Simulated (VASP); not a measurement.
SnSeS: single point with PBE

The system is SnSeS.

```
Sn Se S
1.0
     3.76020    0.00000    0.00000
    -1.88010    3.25643    0.00000
     0.00000    0.00000    6.36403
Sn Se S
1 1 1
Direct
  0.33333 0.66667 0.00765
  0.00000 0.00000 0.75771
  0.66667 0.33333 0.23464
```

The cell comes from a database or a generator and needn't be the stable form of this composition.

- Program: VASP 6.6.1
- Task: single point
- Functional: PBE
- Potentials or basis: VASP PAW PBE potentials, release 64 (Sn_d_GW, Se_GW, S_GW)
- Cutoff: 450 eV
- k mesh: 4 × 4 × 2
- Occupations: gaussian, width 0.02 eV
- Spin: no spin polarisation
- Further INCAR settings: ALGO = Normal; EDIFF = 1e-07

```
Pressure               : 2.3 GPa
Largest force          : 0.221 eV/Å
Band gap on the k mesh : 0.98 eV, indirect (least direct gap 1.38 eV)
```

Forces in eV/Å, atoms in the order of the input:
```
Sn   0.000  0.000  0.021
Se   0.000  0.000 -0.221
S    0.000  0.000  0.201
```

Stress tensor (GPa, compression positive):
```
2.53 0.00 0.00
0.00 2.53 0.00
0.00 0.00 1.69
```

Levels at points of the mesh, in eV from the valence-band top:
| k point | band 10 | band 11 | band 12 | band 13 | band 14 | band 15 | band 16 | band 17 |
| --- | --- | --- | --- | --- | --- | --- | --- | --- |
| (0.00, 0.00, 0.00) | -0.94 | -0.32 | -0.04 | -0.04 | 1.34 | 3.29 | 4.89 | 4.89 |
| (0.50, 0.00, 0.00) | -2.61 | -2.54 | -0.95 | -0.32 | 1.21 | 4.09 | 5.77 | 5.81 |
| (0.00, 0.00, 0.50) | -0.96 | -0.96 | 0.00 | 0.00 | 2.34 | 3.31 | 4.74 | 4.74 |
| (0.50, 0.00, 0.50) | -2.45 | -2.01 | -0.74 | -0.52 | 0.98 | 4.40 | 5.18 | 6.03 |

Wall time 23 s on 1 thread of Intel(R) Xeon(R) Platinum 8259CL CPU @ 2.50GHz (Skylake/Cascade Lake), with other jobs on the host, peak memory 0.19 GiB.

Caveat: the k mesh is coarse (spacing up to 0.49 Å⁻¹), so the values aren't converged; spin-orbit coupling is left out, which moves the levels of the heavy elements; this functional lacks dispersion, which binds the layers, so the pressure and a relaxed spacing across them are unreliable. A k mesh can miss the band edges.
